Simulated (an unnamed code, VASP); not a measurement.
## Ge (Germanium): VASP beside the unnamed code

Aim: how closely do two programs agree when they are given the same cell, functional and k mesh? Of the first pair: The structure shown is the start of the unnamed-code relaxation below; VASP solves that cell, so the two are compared at the walk's first step.

Calculated with the unnamed code; plane waves, with VASP 6.6.1 beside it; LDA.

### Step 1. Starting point

The structure is orthorhombic, space group Imma (No. 74). The conventional cell has a = 3.972 Å, b = 4.134 Å, c = 5.558 Å, α = 90.00°, β = 90.00°, γ = 90.00°. Nearest to Ge lie 4 Ge at 2.44 to 2.48 Å.

Coordinates:

```cif
data_structure
_symmetry_space_group_name_H-M 'P 1'
_symmetry_Int_Tables_number 1
_cell_length_a 3.9924
_cell_length_b 3.9924
_cell_length_c 4.1339
_cell_angle_alpha 58.820
_cell_angle_beta 58.820
_cell_angle_gamma 59.663
_cell_volume 45.63
loop_
_atom_site_label
_atom_site_type_symbol
_atom_site_fract_x
_atom_site_fract_y
_atom_site_fract_z
_atom_site_occupancy
Ge1 Ge 0.50208 0.50208 0.49792 1
Ge2 Ge 0.74792 0.74792 0.75208 1
```

### Step 2. The unnamed code: relaxation, LDA

The unnamed code runs on its PAW soft_1 files.

The two programs are compared at the cell with which this relaxation starts, whose forces are those of its first step.

input.yaml

```yaml
crystal:
  lattice:
    - [0.0572275439, 2.8659122016, 2.7789769849]
    - [2.8659122016, 0.0572275439, 2.7789769849]
    - [2.9231397453, 2.9231397453, -2.0e-10]
  atoms:
    - { symbol: Ge, position: [0.5020755526, 0.5020755526, 0.4979244474] }
    - { symbol: Ge, position: [0.7479244474, 0.7479244474, 0.7520755526] }
  conventional_axes: [[0, 0, 1], [1, -1, 0], [1, 1, -1]]
kpoints:
  mp_grid: { grid: [16, 16, 16] }
hamiltonian:
  xc: lda
  pseudopotentials: { kind: paw, paw: { folder: soft_1 }, xc_functional: pbe }
scf:
  occupations: { method: methfessel_paxton, width: 0.2 }
output:
  forces: true
  stress: true
  eigenvalues: true
relax:
  adjacent_minimum: "off"
  f_tol: 0.001
  max_steps: 60
  cell: { stress_tol: 0.01, fix: [a, angles] }
```

Started as:

```
> dft run input.yaml --threads 4 --pin off --max-ram 10240MiB --backend cpu --events-out ev --progress --plain --runs-dir out
```

Numbers of over 12 decimals in the logs are rounded to 6 here.

What it wrote:

```text
Engine: dft, aarch64-unknown-linux-gnu
Pseudopotentials: kind: paw
Pseudopotential: Ge, paw, valence charge 14, recommended cutoff 420 eV (normal), soft_1/Ge.paw
Functional definition: SPW92
  exchange = slater_x
  correlation = pw_c
Crystal: 2 atoms, lattice volume = 45.632 Å³
Basis set: ecut = 420 eV, 897 PW (Γ)
Bands: 18, of which v1, the nominal top of the filled ones, is band 14 counted from 1 (13 counted from 0)
Symmetry: 8 space group operations
Space group: Imma (ITA 74), of the structure as read, at distance tolerance 3.6e-5 Å
k-points: 621 of 4096
Non-local potential: Ge, projectors of the file, l = 0: 2, l = 1: 2, l = 2: 3, l = 3: 1
PAW form: soft (Blöchl's): semilocal exchange-correlation on the pseudo side does not see the compensation charge
PAW frozen core: Ge, regenerated for the run's functional, and the local potential with it (the file was generated under x = pbe(κ = 0.804, μ = 0.219515), c = pbe(β = 0.066725))
PAW one-centre angular grid: Ge, 590 points (default); XC on 64 Gauss nodes
Initial density: superposition of atomic densities (chi_scale 0.1, normalization cell)
Initial wavefunctions: pseudopotential atomic-orbital guess
Functional: x = slater, c = lda
SCF iter   1: F=—  HF=-8431.559124 eV  |F-HF|=—  |Δ(HF+E_count)|=         —  Δρ=3.41e-2  dr2=4.89e-1  ethr=3.10e-3  ⟨swp⟩=5.1  Hψ=50493  notcnv=0
preconditioner: auto → Kerker (q_TF=auto, 2.515 Å⁻¹)  [metal: Δε(μ)=0.100 eV  Ē_g=23.361 eV  σ=0.200 eV  W_gap=0.39  n_scr=14 (ndim 8)  ℏωp=29.1 eV  f_vac=0.000  D(μ)=0.06/eV (n_scr^D=0)]
SCF iter   2: F=—  HF=-8431.498796 eV  |F-HF|=—  |Δ(HF+E_count)|=   6.03e-2  S|Δr|=    0.00e0  Δρ=2.23e-2  dr2=2.44e-1  ethr=1.75e-3  ⟨swp⟩=1.0  Hψ=16147  notcnv=0
SCF iter   3: F=—  HF=-8431.430359 eV  |F-HF|=—  |Δ(HF+E_count)|=   6.84e-2  S|Δr|=    0.00e0  Δρ=3.79e-3  dr2=1.15e-2  ethr=8.71e-4  ⟨swp⟩=2.0  Hψ=15794  notcnv=0
SCF iter   4: F=—  HF=-8431.428777 eV  |F-HF|=—  |Δ(HF+E_count)|=   1.58e-3  S|Δr|=    0.00e0  Δρ=2.38e-3  dr2=3.70e-3  ethr=4.11e-5  ⟨swp⟩=2.0  Hψ=17477  notcnv=0
SCF iter   5: F=—  HF=-8431.428495 eV  |F-HF|=—  |Δ(HF+E_count)|=   2.82e-4  S|Δr|=    0.00e0  Δρ=6.49e-4  dr2=1.26e-4  ethr=1.32e-5  ⟨swp⟩=2.0  Hψ=19875  notcnv=0
SCF iter   6: F=—  HF=-8431.428471 eV  |F-HF|=—  |Δ(HF+E_count)|=   2.38e-5  S|Δr|=    0.00e0  Δρ=1.18e-4  dr2=4.21e-6  ethr=4.51e-7  ⟨swp⟩=2.0  Hψ=19601  notcnv=0
SCF iter   7: F=—  HF=-8431.428478 eV  |F-HF|=—  |Δ(HF+E_count)|=   6.52e-6  S|Δr|=    0.00e0  Δρ=3.02e-5  dr2=3.68e-7  ethr=1.50e-8  ⟨swp⟩=2.0  Hψ=19655  notcnv=0
SCF iter   8: F=-8431.428478 eV  HF=-8431.428478 eV  |F-HF|=1.18e-8  |Δ(HF+E_count)|=   2.91e-7  S|Δr|=    0.00e0  Δρ=6.85e-6  dr2=3.07e-8  ethr=3.57e-10  ⟨swp⟩=5.2  Hψ=51160  notcnv=0
SCF 1 converged in 8 iterations: F = -8431.428478 eV  dr2 = 3.07e-8
  greatest PAW one-centre occupation: 0.998 electrons in one spin orbital (limit 2), on the Ge atom at site 1 (counted from 0), in its partial waves of l = 2
relax step   1: F+E_penalty+E_count = -8431.42847806 eV  Δ(F+E_penalty+E_count) = +0.000e0 eV  max|allowed force component| = 7.270e-2 eV/Å  Δτ_max = 0.0000 Å  P = -1.747 GPa  Ω = 45.632 Å³  fix = [a, alpha, beta, gamma]  reactions: a -4.860 GPa  (8 SCF iters, dr2 threshold 1.00e-7 eV, accepted)
[...]
relax step   2: F+E_penalty+E_count = -8431.42900322 eV  Δ(F+E_penalty+E_count) = -5.252e-4 eV  max|allowed force component| = 1.704e-3 eV/Å  Δτ_max = 0.0040 Å  P = -1.504 GPa  Ω = 45.443 Å³  energy of the carried Pulay correction = +3.612e-5 eV  fix = [a, alpha, beta, gamma]  reactions: a -4.531 GPa  (5 SCF iters, dr2 threshold 2.00e-7 eV, accepted)
[...]
relax step   3: F+E_penalty+E_count = -8431.42900809 eV  Δ(F+E_penalty+E_count) = -4.871e-6 eV  max|allowed force component| = 4.987e-4 eV/Å  Δτ_max = 0.0003 Å  P = -1.507 GPa  Ω = 45.446 Å³  energy of the carried Pulay correction = +3.573e-5 eV  fix = [a, alpha, beta, gamma]  reactions: a -4.524 GPa  (3 SCF iters, dr2 threshold 5.31e-9 eV, accepted)
[...]
relax step   4: F+E_penalty+E_count = -8431.42897322 eV  Δ(F+E_penalty+E_count) = +3.487e-5 eV  max|allowed force component| = 5.014e-4 eV/Å  Δτ_max = 0.0000 Å  P = -1.507 GPa  Ω = 45.446 Å³  fix = [a, alpha, beta, gamma]  reactions: a -4.523 GPa  stress off target by 3.52e-3 GPa on what of the cell is left free  SCF on the basis re-selected at this cell (its energy is not comparable with the rows above)  (7 SCF iters)
basis re-selected at this cell: Δ(F+E_penalty+E_count) = +3.487e-5 eV, ΔP = -0.000 GPa vs the last step (what re-selecting the basis moved, of the pressure what is left beyond the Pulay correction that the steps carried, after the strain that the cell walked since its last selection, with what the two solves' SCF thresholds leave and, on support functions, any second-order correction that the steps lacked; it is no m [...]
SCF converged after 7 iterations
Stability not checked: this state was not tested for a lower state beside it, because cold or Methfessel-Paxton smearing, or corrected tetrahedra, fill the levels in a way that the test cannot read (fill_not_monotonic; see scf.lower_state_search)
Free energy (F): -8431.428973 eV
Harris-Foulkes:  -8431.428973 eV  (|F-HF|=1.82e-12)
Internal energy: -8431.429353 eV  (E = F + TS)
E sigma→0 (E₀):  -8431.429068 eV
Entropy (-TS):   0.000380 eV (0.190 meV/atom)
Fermi energy:    8.175935 eV
--- Per-component energies (eV) ---
  E_band       = -312.422154
  E_kinetic    = 186.494440
  E_local      = -4515.444289  (includes V_loc(G=0)·N_el)
  E_nonlocal   = 441.686219
  E_hartree    = 2148.149174
  E_xc         = -142.887034
  E_vxc        = -131.321036  (∫ρ·V_xc dr)
  E_paw        = -3868.764200  (= ΣΔE_a)
  E_vpaw       = -590.135878  (= ΣTr[D̂ρ^β])
  E_aug_tail   = 0.000033  (compensation charges beyond the density's cutoff)
  E_ewald      = -2684.480349
  E_core_change = 3.816653  (= ΣΔE_core)
  E_smearing   = 0.000380  (= −TS)
  E_closure    = 0.000000  (closes the sum)
  Σ components = -8431.428973   (vs F -8431.428973, Δ=0.00e0)
--- Forces (eV/Å), atoms counted from 1 ---
  atom   1  Ge     0.00000000     0.00000000     0.00050141
  atom   2  Ge    -0.00000000    -0.00000000    -0.00050141
  max |Σ_I F_I| component: 6.51e-19 eV/Å
--- Stress (GPa, compression-positive) ---
       -2.262795      -2.260157       0.000000
       -2.260157      -2.262795       0.000000
        0.000000       0.000000       0.003524
  P = ⅓ Tr σ = -1.5074 GPa (-15.074 kbar)
--- Band table (eV; the first three rows and the last of 621) ---
  k-point 0: bands = [... 10 lower, -4.6029, 7.8962, 7.9521, 8.2518, 8.3342, 10.5850, 10.6615, 10.9647]
  k-point 1: bands = [... 10 lower, -4.5569, 6.8205, 8.1284, 8.1546, 8.8644, 10.7166, 10.8372, 11.0837]
  k-point 2: bands = [... 10 lower, -4.4197, 5.6178, 7.9170, 7.9190, 9.1629, 10.9539, 11.3687, 11.5734]
  k-point 620: bands = [... 10 lower, -0.7427, -0.5284, 4.7448, 5.2037, 8.3721, 8.9854, 17.4366, 17.7073]
--- Relaxed structure (3 steps of the walk, 3 accepted, 1 SCFs on fresh bases) ---
  F+E_penalty+E_count = -8431.42897322 eV   max|allowed force component| = 5.014e-4 eV/Å   (the final SCF, on the basis selected at the relaxed cell)
  cell:  # Å, volume = 45.4455 Å³
    - [0.057376, 2.865764, 2.767924]
    - [2.865764, 0.057376, 2.767924]
    - [2.9231397453, 2.9231397453, -2.051878476893807e-10]
  atoms:
    - { symbol: Ge, position: [0.502742, 0.502742, 0.497258] }
    - { symbol: Ge, position: [0.747258, 0.747258, 0.752742] }
```

The job ended after 27 s (4 threads of Arm Neoverse V1, shared host; peak memory 0.68 GiB).

Reading the cycles: dr2 is the Hartree energy of the density residual (eV), the measure of convergence; HF is the Harris–Foulkes estimate of the energy, which meets the free energy F at convergence.

### Step 3. VASP: single point, LDA, start cell, pair 1

The same cell, functional (in two slightly different forms), mesh and smearing now go to VASP, with its own data sets.

Lines of VASP's logs that name or quote its potential files are left out.

INCAR

```
SYSTEM = Ge
PREC = Accurate
ENCUT = 410
EDIFF = 1E-06
NELM = 120
ISMEAR = 1
SIGMA = 0.2
LREAL = .FALSE.
ALGO = Normal
GGA = CA
NBANDS = 20
LORBIT = 11
LWAVE = .FALSE.
LCHARG = .FALSE.
ISIF = 2
LASPH = .TRUE.
GGA_COMPAT = .FALSE.
KPAR = 2
```

POSCAR

```
Ge
1.0
    0.0572280000      2.8659120000      2.7789770000
    2.8659120000      0.0572280000      2.7789770000
    2.9231400000      2.9231400000      0.0000000000
Ge
2
Direct
    0.5020755839      0.5020755839      0.4979244161
    0.7479245060      0.7479245060      0.7520754940
```

KPOINTS

```
Automatic mesh
0
Gamma
16 16 16
0 0 0
```

Potentials, in the order of the species: Ge_d (LDA family, release 64).

Started as:

```
> mpirun -np 2 vasp_std
```

What it wrote:

```text
[banner, memory and clock lines left out]
running    2 mpi-ranks, on    1 nodes
 distrk:  each k-point on    1 cores,    2 groups
 distr:  one band on    1 cores,    1 groups

 POSCAR found type information on POSCAR Ge
 POSCAR found :  1 types and       2 ions
 LDA part: xc-table for (Slater(with rela. corr.)+CA(PZ))
 , standard interpolation
 POSCAR, INCAR and KPOINTS ok, starting setup
 FFT: planning ... GRIDC
 FFT: planning ... GRID_SOFT
 FFT: planning ... GRID
 WAVECAR not read
 entering main loop
       N       E                     dE             d eps       ncg     rms          rms(c)
DAV:   1     0.171092459738E+03    0.17109E+03   -0.13326E+04 26780   0.333E+03
DAV:   2     0.130145030395E+02   -0.15808E+03   -0.15392E+03 24920   0.531E+02
DAV:   3    -0.983238453316E+01   -0.22847E+02   -0.22699E+02 28068   0.137E+02
DAV:   4    -0.105255920900E+02   -0.69321E+00   -0.69278E+00 27856   0.282E+01
DAV:   5    -0.105367223874E+02   -0.11130E-01   -0.11130E-01 27888   0.384E+00    0.324E+00
DAV:   6    -0.104229887153E+02    0.11373E+00   -0.37365E-02 27552   0.172E+00    0.185E+00
DAV:   7    -0.103661279986E+02    0.56861E-01   -0.75859E-02 26316   0.210E+00    0.140E-01
DAV:   8    -0.103667690812E+02   -0.64108E-03   -0.59905E-03 28140   0.907E-01    0.484E-02
DAV:   9    -0.103667984359E+02   -0.29355E-04   -0.13009E-04 29340   0.134E-01    0.182E-02
DAV:  10    -0.103667978980E+02    0.53791E-06   -0.12830E-05 33868   0.467E-02    0.438E-03
DAV:  11    -0.103667977255E+02    0.17253E-06   -0.16239E-06 21680   0.982E-03
   1 F= -.10366798E+02 E0= -.10366899E+02  d E =0.302728E-03
```

OUTCAR, selected parts (step 3):

```text
ion  position               nearest neighbor table
   1  0.502  0.502  0.498-   2 2.44   2 2.44   2 2.48   2 2.48
   2  0.748  0.748  0.752-   1 2.44   1 2.44   1 2.48   1 2.48

  LATTYP: Found a body centered orthorhombic cell.
 ALAT       =     3.9720790052
 B/A-ratio  =     1.0407507573
 C/A-ratio  =     1.3992556524

 Subroutine GETGRP returns: Found  8 space group operations
 (whereof  4 operations were pure point group operations)

The static configuration has the point symmetry C_2v.
 The point group associated with its full space group is D_2h.

 Found    621 irreducible k-points:

   k-points           NKPTS =    621   k-points in BZ     NKDIM =    621   number of bands    NBANDS=     20

   dimension x,y,z NGX =    28 NGY =   28 NGZ =   28
   dimension x,y,z NGXF=    56 NGYF=   56 NGZF=   56

   ENCUT  =  410.0 eV  30.13 Ry    5.49 a.u.   6.59  6.59  6.83*2*pi/ulx,y,z

   NELECT =      28.0000    total number of electrons

 k-points in reciprocal lattice and weights: Automatic mesh
   0.00000000  0.00000000  0.00000000       0.000
   0.06250000  0.00000000  0.00000000       0.001
   0.12500000  0.00000000  0.00000000       0.001
   0.18750000  0.00000000  0.00000000       0.001
   0.25000000  0.00000000  0.00000000       0.001
   0.31250000 -0.00000000  0.00000000       0.001
   0.37500000  0.00000000  0.00000000       0.001
   0.43750000  0.00000000  0.00000000       0.001
   0.50000000  0.00000000  0.00000000       0.000
[...]
0.25000000  0.25000000  0.50000000       0.000
  -0.25000000  0.25000000  0.50000000       0.000

 average (electrostatic) potential at core
       1 -75.4731       2 -75.4731

 E-fermi :   4.6344

 k-point     1 :       0.0000    0.0000    0.0000
  band No.  band energies     occupation
    ...
     10     -20.0197      2.00000
     11      -8.0973      2.00000
     12       4.3724      2.06891
     13       4.4591      2.01439
     14       4.6953      0.51035
     15       4.7813      0.05750
     16       7.0161     -0.00000
     17       7.1348     -0.00000
     18       7.4457     -0.00000
     19      10.8623      0.00000
    ...

 k-point     2 :       0.0625    0.0000    0.0000
  band No.  band energies     occupation
    ...
     10     -20.0163      2.00000
     11      -8.0483      2.00000
     12       3.4800      2.00000
     13       4.3553      2.06384
     14       4.6390      0.96184
     15       5.2707     -0.00007
     16       7.1521     -0.00000
     17       7.3443     -0.00000
     18       7.5630     -0.00000
     19      11.1674      0.00000
    ...

 k-point     3 :       0.1250    0.0000    0.0000
  band No.  band energies     occupation
    ...
     10     -20.0083      2.00000
     11      -7.9020      2.00000
     12       2.3111      2.00000
     13       4.1069      2.00122
     14       4.3881      2.07090
     15       5.4215     -0.00000
     16       7.4777     -0.00000
     17       7.7175     -0.00000
     18       8.1548     -0.00000
     19      11.9029      0.00000
    ...

  Total       -0.7654556     -0.7654556     -0.1902846     -0.6985681      0.0000000      0.0000000
  in kB      -26.8759085    -26.8759085     -6.6810800    -24.5274207      0.0000000      0.0000000
  external PRESSURE =     -20.1442990 kB  Pullay stress =       0.0000000 kB

  energy-cutoff  :      410.00
  volume of cell :       45.63
      direct lattice vectors                 reciprocal lattice vectors
     0.057228000  2.865912000  2.778977000    -0.178019314  0.178019314  0.179922324
     2.865912000  0.057228000  2.778977000     0.178019314 -0.178019314  0.179922324
     2.923140000  2.923140000  0.000000000     0.171048941  0.171048941 -0.179922324

 POSITION                                       TOTAL-FORCE (eV/Angst)
 -----------------------------------------------------------------------------------
      2.92314      2.92314      2.79051        -0.000000     -0.000000      0.075649
      4.38471      4.38471      4.15693         0.000000      0.000000     -0.075649
 -----------------------------------------------------------------------------------
    total drift:                                0.000000      0.000000     -0.000000

  FREE ENERGIE OF THE ION-ELECTRON SYSTEM (eV)
  ---------------------------------------------------
  free  energy   TOTEN  =       -10.3667977255 eV

  energy  without entropy=      -10.3671004532  energy(sigma->0) =      -10.36689863

 total charge
# of ion       s       p       d       tot
------------------------------------------
    1        1.144   1.253  10.021  12.418
    2        1.144   1.253  10.021  12.418
--------------------------------------------------
tot          2.287   2.505  20.043  24.835

[... 3 further parts left out ...]
```

The run ends at a pressure of -2.01 GPa, with forces up to 0.076 eV/Å.

### Step 4. Comparison

Known differences besides the potentials themselves: the two LDA forms differ slightly; the cutoff is 420 eV in the unnamed code and 410 eV in VASP; VASP's log shows a relativistic correction to its local exchange, the unnamed code's none. Total energies have different zeros and are not compared.

Forces (eV/Å; atoms numbered as in POSCAR):

| atom | unnamed code x, y, z | VASP x, y, z |
| --- | --- | --- |
| Ge1 | 0.000, 0.000, 0.073 | 0.000, 0.000, 0.076 |
| Ge2 | 0.000, 0.000, -0.073 | 0.000, 0.000, -0.076 |

The forces differ by 1.7 meV/Å r.m.s., which is 3.9 % of the r.m.s. force of 0.044 eV/Å (both taken over all components).

### Step 5. The unnamed code: relaxation, LDA

This run makes the geometry at which the two programs are then compared. The cell compared in this pair holds 45.45 Å³, against 45.63 Å³ for the pair before.

The structure compared here is the end of the unnamed-code relaxation.

This is the run of step 2 again, met here at its other cell.

### Step 6. VASP: single point, LDA, cell relaxed in part, pair 2

The same cell, functional (in two slightly different forms), mesh and smearing now go to VASP, with its own data sets.

INCAR, as its differences from that of step 3:

```diff
@@ -2,3 +2,3 @@
 PREC = Accurate
-ENCUT = 410
+ENCUT = 500
 EDIFF = 1E-06
```

POSCAR

```
Ge
1.0
    0.0573755717      2.8657641738      2.7679242209
    2.8657641738      0.0573755717      2.7679242209
    2.9231397453      2.9231397453     -0.0000000002
Ge
2
Direct
    0.5027415469      0.5027415469      0.4972584531
    0.7472584531      0.7472584531      0.7527415469
```

KPOINTS is that of step 3.

Started as:

```
> mpirun -np 2 vasp_std
```

What it wrote:

```text
[... set-up lines as in an earlier step ...]
 entering main loop
       N       E                     dE             d eps       ncg     rms          rms(c)
DAV:   1     0.182983047111E+03    0.18298E+03   -0.14715E+04 26660   0.369E+03
DAV:   2     0.150832174279E+02   -0.16790E+03   -0.16330E+03 24896   0.583E+02
DAV:   3    -0.973501855713E+01   -0.24818E+02   -0.24652E+02 28016   0.144E+02
DAV:   4    -0.105267583932E+02   -0.79174E+00   -0.79119E+00 27924   0.302E+01
[...]
DAV:   9    -0.103671276676E+02   -0.29057E-04   -0.13177E-04 29400   0.135E-01    0.184E-02
DAV:  10    -0.103671268898E+02    0.77776E-06   -0.13286E-05 33812   0.490E-02    0.449E-03
DAV:  11    -0.103671267225E+02    0.16739E-06   -0.16710E-06 21732   0.100E-02
   1 F= -.10367127E+02 E0= -.10367244E+02  d E =0.353062E-03
```

Parts of OUTCAR (step 6):

```text
  Total       -0.6311128     -0.6311128      0.0111348     -0.6457140      0.0000000      0.0000000
  in kB      -22.2498240    -22.2498240      0.3925564    -22.7645875      0.0000000      0.0000000
  external PRESSURE =     -14.7023639 kB  Pullay stress =       0.0000000 kB

 POSITION                                       TOTAL-FORCE (eV/Angst)
 -----------------------------------------------------------------------------------
      2.92314      2.92314      2.78310         0.000000      0.000000      0.002725
      4.38471      4.38471      4.13671        -0.000000     -0.000000     -0.002725
 -----------------------------------------------------------------------------------
    total drift:                                0.000000      0.000000     -0.000000

  FREE ENERGIE OF THE ION-ELECTRON SYSTEM (eV)
  ---------------------------------------------------
  free  energy   TOTEN  =       -10.3671267225 eV

  energy  without entropy=      -10.3674797849  energy(sigma->0) =      -10.36724441

[... 1 part as in an earlier step ...]

[... 2 further parts left out ...]
[key lines of the parts left out:]
E-fermi :   4.6860
```

The run ends at a pressure of -1.47 GPa, with forces up to 0.0027 eV/Å.

### Step 7. Comparison

What differs besides the data sets and the points named for the pairs above, as far as they apply: the cutoff is 420 eV in the unnamed code and 500 eV in VASP; the unnamed code's pressure holds a Pulay correction, VASP's none. Total energies have different zeros and are not compared.

Compared:

| quantity | unnamed code | VASP | difference |
| --- | --- | --- | --- |
| pressure (GPa) | -1.51 | -1.47 | -0.04 |

The largest component of a force difference here is 2 meV/Å.

### Step 8. Outcome

- r.m.s. force difference (single point, LDA, start cell, pair 1): 1.7 meV/Å
- difference in pressure (single point, LDA, cell relaxed in part, pair 2): -0.037 GPa

In words: The r.m.s. force difference is 1.7 meV/Å (single point, LDA, start cell, pair 1), within the 12 meV/Å picked in this series as the mark of a large difference. Such differences can come from data sets, numerical settings and the points named under the comparisons, not from the functional's error against experiment.

[Lines on the potential files, build, host, timing and source positions are cut from VASP's logs without a mark.]

[Logs are printed without paths, hosts, clocks, repeated set-up lines and the standing remarks that a program may print on its own settings, such as how far it seeks lower states.]

[Hosts, paths, dates, database ids (printed as entryN), source tags and the programs' standing remarks are cut or masked in the printed files.]

[VASP runs that did not converge can be left out without a line of their own.]
